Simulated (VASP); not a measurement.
**Ta2InS4: work function with PBE**

Ta2InS4, a slab with vacuum:

```
CELL_PARAMETERS angstrom
3.31575 0.00000 0.00000
-1.65788 2.87152 0.00000
0.00000 0.00000 26.93680
ATOMIC_POSITIONS crystal
S 0.66667 0.33333 0.27843
S 0.66667 0.33333 0.39375
S 0.66667 0.33333 0.60625
S 0.66667 0.33333 0.72157
Ta 0.00000 0.00000 0.33609
Ta 0.00000 0.00000 0.66391
In 0.66667 0.33333 0.50000
```

```yaml
Program: VASP 6.6.1
Task: work function
Functional: PBE
Potentials_or_basis: VASP PAW PBE potentials, release 64 (S, Ta_pv, In_d)
Cutoff: 520 eV
k_mesh: 9 × 9 × 1
Occupations: fermi-dirac, width 0.05 eV
Spin: no spin polarisation
Dipole_correction: yes
Further_INCAR_settings: ALGO = Fast; EDIFF = 1e-07; EFIELD = 0.3
```

- Largest force: 0.339 eV/Å
- Band gap on the k mesh: none (metal or under the smearing width)

Forces in eV/Å, atoms in the order of the input:
```
S    0.000  0.000 -0.021
S    0.000  0.000  0.261
S    0.000  0.000 -0.226
S    0.000  0.000  0.064
Ta   0.000  0.000 -0.339
Ta   0.000  0.000  0.264
In   0.000  0.000 -0.003
```

Levels at points of the mesh, in eV from the Fermi level:
| k point | band 26 | band 27 | band 28 | band 29 | band 30 | band 31 | band 32 | band 33 |
| --- | --- | --- | --- | --- | --- | --- | --- | --- |
| (0.00, 0.00, 0.00) | -1.54 | -1.53 | -1.53 | 0.36 | 0.96 | 2.99 | 3.00 | 3.24 |

It took 4.9 min on 1 thread of Intel(R) Xeon(R) 6975P-C (Granite Rapids) (shared host), peak memory 0.44 GiB.

Spin-orbit coupling is left out, which matters for the levels of Ta.
